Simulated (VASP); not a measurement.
# Sn2H7N4F4 (a cell with a defect) in VASP: notebook

Runs on Sn2H7N4F4 (a cell with a defect). Level: PBE. Tasks: single point.

All numbers are computed with VASP 6.6.1; they aren't measurements. Logs are shortened: lines on timing, memory, paths and dates and some standing lists are left out, and cuts for length are marked.

**1. The crystal as given**

The cell holds a defect, 17 atoms: a = 6.497 Å, b = 5.588 Å, c = 5.041 Å, α = 74.98°, β = 90.00°, γ = 106.90°.

**2. Single point, PBE**

INCAR reads:

```
PREC = Accurate
ENCUT = 520
EDIFF = 1E-6
ISMEAR = -1
SIGMA = 0.05
LREAL = Auto
LASPH = T
NELM = 100
ALGO = Fast
ISIF = 2
LWAVE = F
LCHARG = F
GGA = PE
NBANDS = 56
```

KPOINTS reads:

```
regular mesh
0
Gamma
  2 3 3
```

POSCAR reads:

```
Sn2H7N4F4
1.0
    0.0000000000      6.4971800000      0.0000000000
    5.3463170000     -1.6242950000      0.0000000000
    1.3651020000      0.0000000000     -4.8522960000
Sn F N H
2 4 4 7
Direct
    0.0004573479     -0.0007871280      0.0056781367
    0.5009624541     -0.0034197989     -0.0014663162
    0.4554582447      0.7574419663      0.7456711215
    0.0617294047      0.2455705728      0.2501504442
    0.9257018372      0.7603658587      0.7513226728
    0.5709367782      0.2472863715      0.2416967143
    0.3052988939      0.2182429100      0.7640514923
    0.2004811767      0.7950201727      0.2187566463
    0.8083519194      0.2247226789      0.7703404739
    0.6943970193      0.7765593232      0.2361139963
    0.2999592080      0.2108065142      0.5623473918
    0.3552882144      0.4104325142      0.7694843843
    0.1599870063      0.6308333015      0.3792274832
    0.8122101903      0.2261459923      0.5660147279
    0.6915886734      0.7770701118      0.4400182924
    0.8533938811      0.4147274088      0.7839464039
    0.6484185054      0.5859863788      0.2247583412
```

Potentials or basis: VASP PAW PBE potentials, release 64 (Sn_d, F, N, H).

The run is started by

```sh
> cat potpaw_PBE.64/Sn_d/POTCAR potpaw_PBE.64/F/POTCAR potpaw_PBE.64/N/POTCAR potpaw_PBE.64/H/POTCAR > POTCAR
> mpirun -np 1 vasp_std > vasp.out
```

OUTCAR:

```text
PREC = Accurate
   ENCUT = 520
   EDIFF = 1E-6
   ISMEAR = -1
   LREAL = Auto
   LASPH = T
   NELM = 100
   ISIF = 2
   GGA = PE

 ion  position               nearest neighbor table
   1  0.000  0.999  0.006-   4 2.03   5 2.04   8 2.09  10 2.16   9 2.17   7 2.17   2 3.24   2 3.26

   2  0.501  0.997  0.999-   3 2.04   6 2.05   8 2.09  10 2.16   9 2.17   7 2.17   1 3.24   1 3.26

   3  0.455  0.757  0.746-   2 2.04
   4  0.062  0.246  0.250-   1 2.03
   5  0.926  0.760  0.751-   1 2.04
   6  0.571  0.247  0.242-   2 2.05
   7  0.305  0.218  0.764-  11 1.03  12 1.04   2 2.17   1 2.17
   8  0.200  0.795  0.219-  13 1.02   1 2.09   2 2.09
   9  0.808  0.225  0.770-  14 1.03  16 1.04   1 2.17   2 2.17
  10  0.694  0.777  0.236-  15 1.03  17 1.04   2 2.16   1 2.16
  11  0.300  0.211  0.562-   7 1.03
  12  0.355  0.410  0.769-   7 1.04
  13  0.160  0.631  0.379-   8 1.02
  14  0.812  0.226  0.566-   9 1.03
  15  0.692  0.777  0.440-  10 1.03
  16  0.853  0.415  0.784-   9 1.04
  17  0.648  0.586  0.225-  10 1.04

  LATTYP: Found a triclinic cell.
 ALAT       =    10.1814285521
 B/A-ratio  =     1.1779880450
 C/A-ratio  =     1.0808491540
 COS(alpha) =     0.0039157115
 COS(beta)  =     0.5909793426
 COS(gamma) =     0.7991837528

  Lattice vectors:

 A1 = (   2.6161130000,  -1.6242950000,   9.7045920000)
 A2 = (  -2.7302040000,  -6.4971800000,   9.7045920000)
 A3 = (   9.3275320000,   3.2485900000,   4.8522960000)

Analysis of symmetry for initial positions (statically):
=====================================================================
 Subroutine PRICEL returns:
 Original cell was already a primitive cell.

 Routine SETGRP: Setting up the symmetry group for a
 triclinic supercell.

 Subroutine GETGRP returns: Found  1 space group operations
 (whereof  1 operations were pure point group operations)
 out of a pool of  2 trial point group operations.

The static configuration has the point symmetry C_1 .

Analysis of symmetry for dynamics (positions and initial velocities):
=====================================================================
 Subroutine PRICEL returns:
 Original cell was already a primitive cell.

 Routine SETGRP: Setting up the symmetry group for a
 triclinic supercell.

 Subroutine GETGRP returns: Found  1 space group operations
 (whereof  1 operations were pure point group operations)
 out of a pool of  2 trial point group operations.

The dynamic configuration has the point symmetry C_1 .

 Subroutine INISYM returns: Found  1 space group operations
 (whereof  1 operations are pure point group operations),
 and found     1 'primitive' translations

----------------------------------------------------------------------------------------

                                     Primitive cell

  volume of cell :     168.5493

  direct lattice vectors                    reciprocal lattice vectors
     0.000000000  6.497180000  0.000000000     0.046761163  0.153912928  0.013155372
     5.346317000 -1.624295000  0.000000000     0.187044651  0.000000000  0.052621486
     1.365102000  0.000000000 -4.852296000     0.000000000  0.000000000 -0.206088005

  length of vectors
     6.497180000  5.587614850  5.040662649     0.161396591  0.194305745  0.206088005

  position of ions in fractional coordinates (direct lattice)
     0.000457348  0.999212872  0.005678137
     0.500962454  0.996580201  0.998533684
     0.455458245  0.757441966  0.745671122
     0.061729405  0.245570573  0.250150444
     0.925701837  0.760365859  0.751322673
     0.570936778  0.247286372  0.241696714
[... 9 lines left out ...]
     0.853393881  0.414727409  0.783946404
     0.648418505  0.585986379  0.224758341

  ion indices of the primitive-cell ions
   primitive index   ion index
                 1           1
                 2           2
                 3           3
                 4           4
                 5           5
                 6           6
[... 9 lines left out ...]
                16          16
                17          17

----------------------------------------------------------------------------------------

 KPOINTS: regular mesh

Automatic generation of k-mesh.
 Grid dimensions read from file:
 generate k-points for:    2    3    3

 Generating k-lattice:

  Cartesian coordinates                     Fractional coordinates (reciprocal lattice)
     0.023380581  0.076956464  0.006577686     0.500000000 -0.000000000  0.000000000
     0.062348217  0.000000000  0.017540495     0.000000000  0.333333333  0.000000000
     0.000000000  0.000000000 -0.068696002     0.000000000  0.000000000  0.333333333

  Length of vectors
     0.080698296  0.064768582  0.068696002

  Shift w.r.t. Gamma in fractional coordinates (k-lattice)
     0.000000000  0.000000000  0.000000000

 Subroutine IBZKPT returns following result:
 ===========================================

 Found     10 irreducible k-points:

 Following reciprocal coordinates:
[... 96 lines left out ...]

 k-point     2 :       0.5000   -0.0000    0.0000
  band No.  band energies     occupation
      1     -20.8020      2.00000
      2     -20.7027      2.00000
      3     -20.0793      2.00000
      4     -19.9430      2.00000
      5     -19.0064      2.00000
      6     -18.9592      2.00000
[... 45 lines left out ...]
     52      11.3081      0.00000
     53      11.9044      0.00000

 k-point     3 :       0.0000    0.3333    0.0000
  band No.  band energies     occupation
      1     -20.7984      2.00000
      2     -20.6900      2.00000
      3     -20.1096      2.00000
      4     -19.9442      2.00000
      5     -19.1470      2.00000
      6     -18.8744      2.00000
[... 45 lines left out ...]
     52      11.7137      0.00000
     53      12.1322      0.00000

 k-point     4 :       0.5000    0.3333    0.0000
  band No.  band energies     occupation
      1     -20.7920      2.00000
      2     -20.6967      2.00000
      3     -20.0998      2.00000
      4     -19.9547      2.00000
      5     -19.0063      2.00000
      6     -18.9591      2.00000
[... 45 lines left out ...]
     52      11.5392      0.00000
     53      11.8726      0.00000

 k-point     5 :       0.0000    0.0000    0.3333
  band No.  band energies     occupation
      1     -20.7863      2.00000
      2     -20.6679      2.00000
      3     -20.1260      2.00000
      4     -19.9781      2.00000
      5     -19.1485      2.00000
      6     -18.8764      2.00000
[... 45 lines left out ...]
     52      11.5628      0.00000
     53      11.8229      0.00000

 k-point     6 :       0.5000   -0.0000    0.3333
  band No.  band energies     occupation
      1     -20.7769      2.00000
      2     -20.6776      2.00000
      3     -20.1200      2.00000
      4     -19.9850      2.00000
      5     -19.0071      2.00000
      6     -18.9599      2.00000
[... 45 lines left out ...]
     52      11.3177      0.00000
     53      11.6627      0.00000

 k-point     7 :       0.0000    0.3333    0.3333
  band No.  band energies     occupation
      1     -20.7757      2.00000
      2     -20.6664      2.00000
      3     -20.1474      2.00000
      4     -19.9818      2.00000
      5     -19.1481      2.00000
      6     -18.8737      2.00000
[... 45 lines left out ...]
     52      11.4280      0.00000
     53      11.9018      0.00000

 k-point     8 :       0.5000    0.3333    0.3333
  band No.  band energies     occupation
      1     -20.7692      2.00000
      2     -20.6733      2.00000
      3     -20.1356      2.00000
      4     -19.9942      2.00000
      5     -19.0070      2.00000
      6     -18.9597      2.00000
[... 45 lines left out ...]
     52      10.8888      0.00000
     53      11.5687      0.00000

 k-point     9 :       0.0000   -0.3333    0.3333
  band No.  band energies     occupation
      1     -20.7780      2.00000
      2     -20.6669      2.00000
      3     -20.1422      2.00000
      4     -19.9808      2.00000
      5     -19.1481      2.00000
      6     -18.8739      2.00000
[... 45 lines left out ...]
     52      11.2939      0.00000
     53      11.9137      0.00000

 k-point    10 :       0.5000   -0.3333    0.3333
  band No.  band energies     occupation
      1     -20.7709      2.00000
      2     -20.6742      2.00000
      3     -20.1322      2.00000
      4     -19.9917      2.00000
      5     -19.0074      2.00000
      6     -18.9600      2.00000
[... 45 lines left out ...]
     52      11.2971      0.00000
     53      11.5579      0.00000
 [bands above 53 left out]

------------------------ aborting loop because EDIFF is reached ----------------------------------------

  FORCE on cell =-STRESS in cart. coord.  units (eV):
  Direction    XX          YY          ZZ          XY          YZ          ZX
  --------------------------------------------------------------------------------------
  -------------------------------------------------------------------------------------
  Total        1.2326816      3.9336115      1.9452516     -0.0626133      0.0169694      0.4470913
  in kB       11.7174904     37.3916955     18.4909610     -0.5951831      0.1613062      4.2499119
  external PRESSURE =      22.5333823 kB  Pullay stress =       0.0000000 kB

 VOLUME and BASIS-vectors are now :
 -----------------------------------------------------------------------------
  energy-cutoff  :      520.00
  volume of cell :      168.55
      direct lattice vectors                 reciprocal lattice vectors
     0.000000000  6.497180000  0.000000000     0.046761163  0.153912928  0.013155372
     5.346317000 -1.624295000  0.000000000     0.187044651  0.000000000  0.052621486
     1.365102000  0.000000000 -4.852296000     0.000000000  0.000000000 -0.206088005

 POSITION                                       TOTAL-FORCE (eV/Angst)
 -----------------------------------------------------------------------------------
      5.34986     -1.62005     -0.02755        -0.009564      0.015553      0.008970
      6.69113      1.63610     -4.84518        -0.005661     -0.016054     -0.004069
      5.06744      1.72888     -3.61822        -0.084648      0.006128      0.060240
      1.65438      0.00219     -1.21380         0.092688     -0.003627     -0.074188
      5.09079      4.77939     -3.64564        -0.090862     -0.005371      0.063296
      1.65201      3.30781     -1.17278         0.087979      0.006046     -0.057070
[... 9 lines left out ...]
      3.28743      4.87101     -3.80394         0.008192     -0.003574     -0.004160
      3.43969      3.26108     -1.09059        -0.007731      0.002147      0.004999
 -----------------------------------------------------------------------------------
    total drift:                               -0.016164      0.005024      0.000515

  FREE ENERGIE OF THE ION-ELECTRON SYSTEM (eV)
  ---------------------------------------------------
  free  energy   TOTEN  =       -86.1161593573 eV

  energy  without entropy=      -86.0354803457  energy(sigma->0) =      -86.07581985
```

Wall time 4.6 min (1 thread of Intel Xeon Platinum 8375C at 2.90GHz (Ice Lake), shared host); peak memory 0.3 GiB.

Results:

```
Free energy            : -86.1162 eV
Pressure               : 2.3 GPa
Largest force          : 0.119 eV/Å
Band gap on the k mesh : none (metal or under the smearing width)
```

Forces on the atoms (eV/Å):
```
Sn  -0.010  0.016  0.009
Sn  -0.006 -0.016 -0.004
F   -0.085  0.006  0.060
F    0.093 -0.004 -0.074
F   -0.091 -0.005  0.063
F    0.088  0.006 -0.057
N    0.012 -0.004  0.027
N   -0.009 -0.001 -0.022
N    0.010  0.003  0.030
N   -0.015 -0.003 -0.034
H    0.000  0.002 -0.004
H    0.006  0.003 -0.003
H    0.003  0.001  0.004
H   -0.001 -0.001  0.000
H    0.004  0.000  0.004
H    0.008 -0.004 -0.004
H   -0.008  0.002  0.005
```

Stress tensor (GPa, compression positive):
```
 1.17 -0.06  0.42
-0.06  3.74  0.02
 0.42  0.02  1.85
```

Caveat: the k mesh is coarse (spacing up to 0.51 Å⁻¹), so the values aren't converged; an odd number of electrons without spin polarisation forces a metal; a magnetic or distorted state may lie lower.

**3. Single point, PBE**

INCAR reads:

```
PREC = Accurate
ENCUT = 520
EDIFF = 1E-7
ISMEAR = -1
SIGMA = 0.05
LREAL = Auto
LASPH = T
NELM = 60
ALGO = Normal
ISIF = 2
LWAVE = F
LCHARG = F
GGA = PE
NBANDS = 56
```

KPOINTS reads:

```
Automatic mesh
0
Gamma
  2 3 3
```

POSCAR reads:

```
Sn2H7N4F4
1.0
    0.0000000000      6.4971800000      0.0000000000
    5.3463170000     -1.6242950000      0.0000000000
    1.3651020000      0.0000000000     -4.8522960000
Sn F N H
2 4 4 7
Direct
    0.0003984868     -0.0013667219      0.0060082897
    0.4997803433     -0.0045830031     -0.0003177877
    0.4535516282      0.7581662000      0.7446023491
    0.0671283852      0.2446478021      0.2510708333
    0.9265801803      0.7620747562      0.7490332412
    0.5706224580      0.2459262766      0.2434398066
    0.3052693519      0.2182133958      0.7643971019
    0.1974746452      0.7872377340      0.2163204800
    0.8079169057      0.2242908840      0.7721971207
    0.6941183194      0.7764646583      0.2367872859
    0.3001953262      0.2150933601      0.5613322023
    0.3551246219      0.4093244089      0.7735348379
    0.1728075777      0.6830932423      0.4188536726
    0.8134301298      0.2284221589      0.5671684085
    0.6917296286      0.7777804577      0.4404558172
    0.8525615824      0.4137376904      0.7874496939
    0.6482460912      0.5855011182      0.2267767671
```

Potentials or basis: VASP PAW PBE potentials, release 64 (Sn_d, F, N, H).

The run is started by

```sh
> cat potpaw_PBE.64/Sn_d/POTCAR potpaw_PBE.64/F/POTCAR potpaw_PBE.64/N/POTCAR potpaw_PBE.64/H/POTCAR > POTCAR
> mpirun -np 1 vasp_std > vasp.out
```

It took 4.7 min on 1 thread of Intel Xeon Platinum 8375C at 2.90GHz (Ice Lake), shared host; peak memory 0.3 GiB.

The run converged. Its results:

```yaml
Free_energy: -86.1476 eV
Pressure: 2.1 GPa
Largest_force: 0.120 eV/Å
Band_gap_on_the_k_mesh: none (metal or under the smearing width)
```

Forces on the atoms (eV/Å):
```
Sn  -0.016  0.007  0.016
Sn  -0.010 -0.010 -0.005
F   -0.093 -0.003  0.071
F    0.086  0.012 -0.069
F   -0.093 -0.003  0.076
F    0.076  0.005 -0.057
N    0.009 -0.001  0.030
N   -0.028 -0.005 -0.024
N    0.011  0.001  0.028
N   -0.031 -0.002 -0.021
H   -0.002 -0.001  0.005
H   -0.002  0.000 -0.007
H    0.105  0.000 -0.050
H   -0.007  0.001  0.001
H    0.002  0.000  0.004
H    0.000 -0.001 -0.007
H   -0.007  0.001  0.007
```

Stress tensor (GPa, compression positive):
```
 0.89 -0.09  0.25
-0.09  3.45  0.00
 0.25  0.00  1.89
```

Levels at points of the mesh, in eV from the Fermi level:
| k point | band 39 | band 40 | band 41 | band 42 | band 43 | band 44 | band 45 | band 46 |
| --- | --- | --- | --- | --- | --- | --- | --- | --- |
| (0.00, 0.00, 0.00) | -1.59 | -1.12 | -0.04 | 0.08 | 3.34 | 5.67 | 6.47 | 7.33 |
| (0.50, 0.00, 0.00) | -1.63 | -1.46 | -1.26 | 0.08 | 5.07 | 5.20 | 7.14 | 7.52 |

Caveat: the k mesh is coarse (spacing up to 0.51 Å⁻¹), so the values aren't converged; an odd number of electrons without spin polarisation forces a metal; a magnetic or distorted state may lie lower.

**4. Single point, PBE**

INCAR reads:

```
SYSTEM = Sn2H7N4F4
PREC = Accurate
ENCUT = 520
EDIFF = 1E-7
ISMEAR = -1
SIGMA = 0.05
LREAL = Auto
LASPH = .True.
NELM = 80
ALGO = Fast
ISIF = 2
LWAVE = .False.
LCHARG = .False.
GGA = PE
NBANDS = 56
```

KPOINTS reads:

```
regular mesh
0
Gamma
  2 3 3
  0 0 0
```

POSCAR reads:

```
Sn2H7N4F4
1.0
    0.0000000000      6.4971800000      0.0000000000
    5.3463170000     -1.6242950000      0.0000000000
    1.3651020000      0.0000000000     -4.8522960000
Sn F N H
2 4 4 7
Direct
    0.0004024347     -0.0022214617      0.0084467230
    0.4985641412     -0.0055137973      0.0016083108
    0.4482495894      0.7572751668      0.7466562221
    0.0692144542      0.2439481546      0.2532285747
    0.9304533630      0.7600140253      0.7526251490
    0.5738906714      0.2464576892      0.2437400769
    0.3046079301      0.2180543258      0.7641615433
    0.1984292624      0.7921471376      0.2287574789
    0.8071950106      0.2213706742      0.7737650382
    0.6929611040      0.7736328843      0.2370228444
    0.2981372879      0.2186121513      0.5600359088
    0.3530275039      0.4083557713      0.7759629668
    0.1886750183      0.7453895724      0.4403041364
    0.8145843324      0.2267106855      0.5684811891
    0.6896234591      0.7729536481      0.4411639356
    0.8530692343      0.4108246149      0.7887354770
    0.6481654971      0.5830325800      0.2254124645
```

The run is started by

```sh
> cat potpaw_PBE.64/Sn_d/POTCAR potpaw_PBE.64/F/POTCAR potpaw_PBE.64/N/POTCAR potpaw_PBE.64/H/POTCAR > POTCAR
> mpirun -np 1 vasp_std > vasp.out
```

Wall time 4.6 min (1 thread of Intel Xeon Platinum 8375C at 2.90GHz (Ice Lake), shared host); peak memory 0.3 GiB.

It converged, with:

```
Free energy            : -86.1745 eV
Pressure               : 2.0 GPa
Largest force          : 0.126 eV/Å
Band gap on the k mesh : none (metal or under the smearing width)
```

Forces in eV/Å, atoms in the order of the input:
```
Sn  -0.018 -0.006  0.011
Sn   0.018 -0.010 -0.006
F   -0.097 -0.001  0.072
F    0.103 -0.004 -0.073
F   -0.089  0.000  0.071
F    0.076  0.009 -0.056
N    0.017  0.000  0.035
N   -0.012  0.001 -0.027
N    0.009  0.005  0.022
N   -0.002  0.002 -0.018
H   -0.005  0.003 -0.007
H    0.004 -0.003 -0.006
H   -0.016  0.004 -0.016
H   -0.013  0.002  0.007
H    0.008  0.003  0.005
H    0.013 -0.002 -0.012
H    0.002 -0.003 -0.002
```

Stress tensor (GPa, compression positive):
```
 1.20 -0.13  0.01
-0.13  3.01  0.01
 0.01  0.01  1.78
```

Levels at points of the mesh, in eV from the Fermi level:
| k point | band 38 | band 39 | band 40 | band 41 | band 42 | band 43 | band 44 | band 45 |
| --- | --- | --- | --- | --- | --- | --- | --- | --- |
| (0.00, 0.00, 0.00) | -1.84 | -1.62 | -1.11 | -0.03 | 0.09 | 3.37 | 5.66 | 6.36 |
| (0.50, 0.00, 0.00) | -1.82 | -1.66 | -1.48 | -1.24 | 0.09 | 5.06 | 5.20 | 7.13 |

Caveat: the k mesh is coarse (spacing up to 0.51 Å⁻¹), so the values aren't converged; an odd number of electrons without spin polarisation forces a metal; a magnetic or distorted state may lie lower.
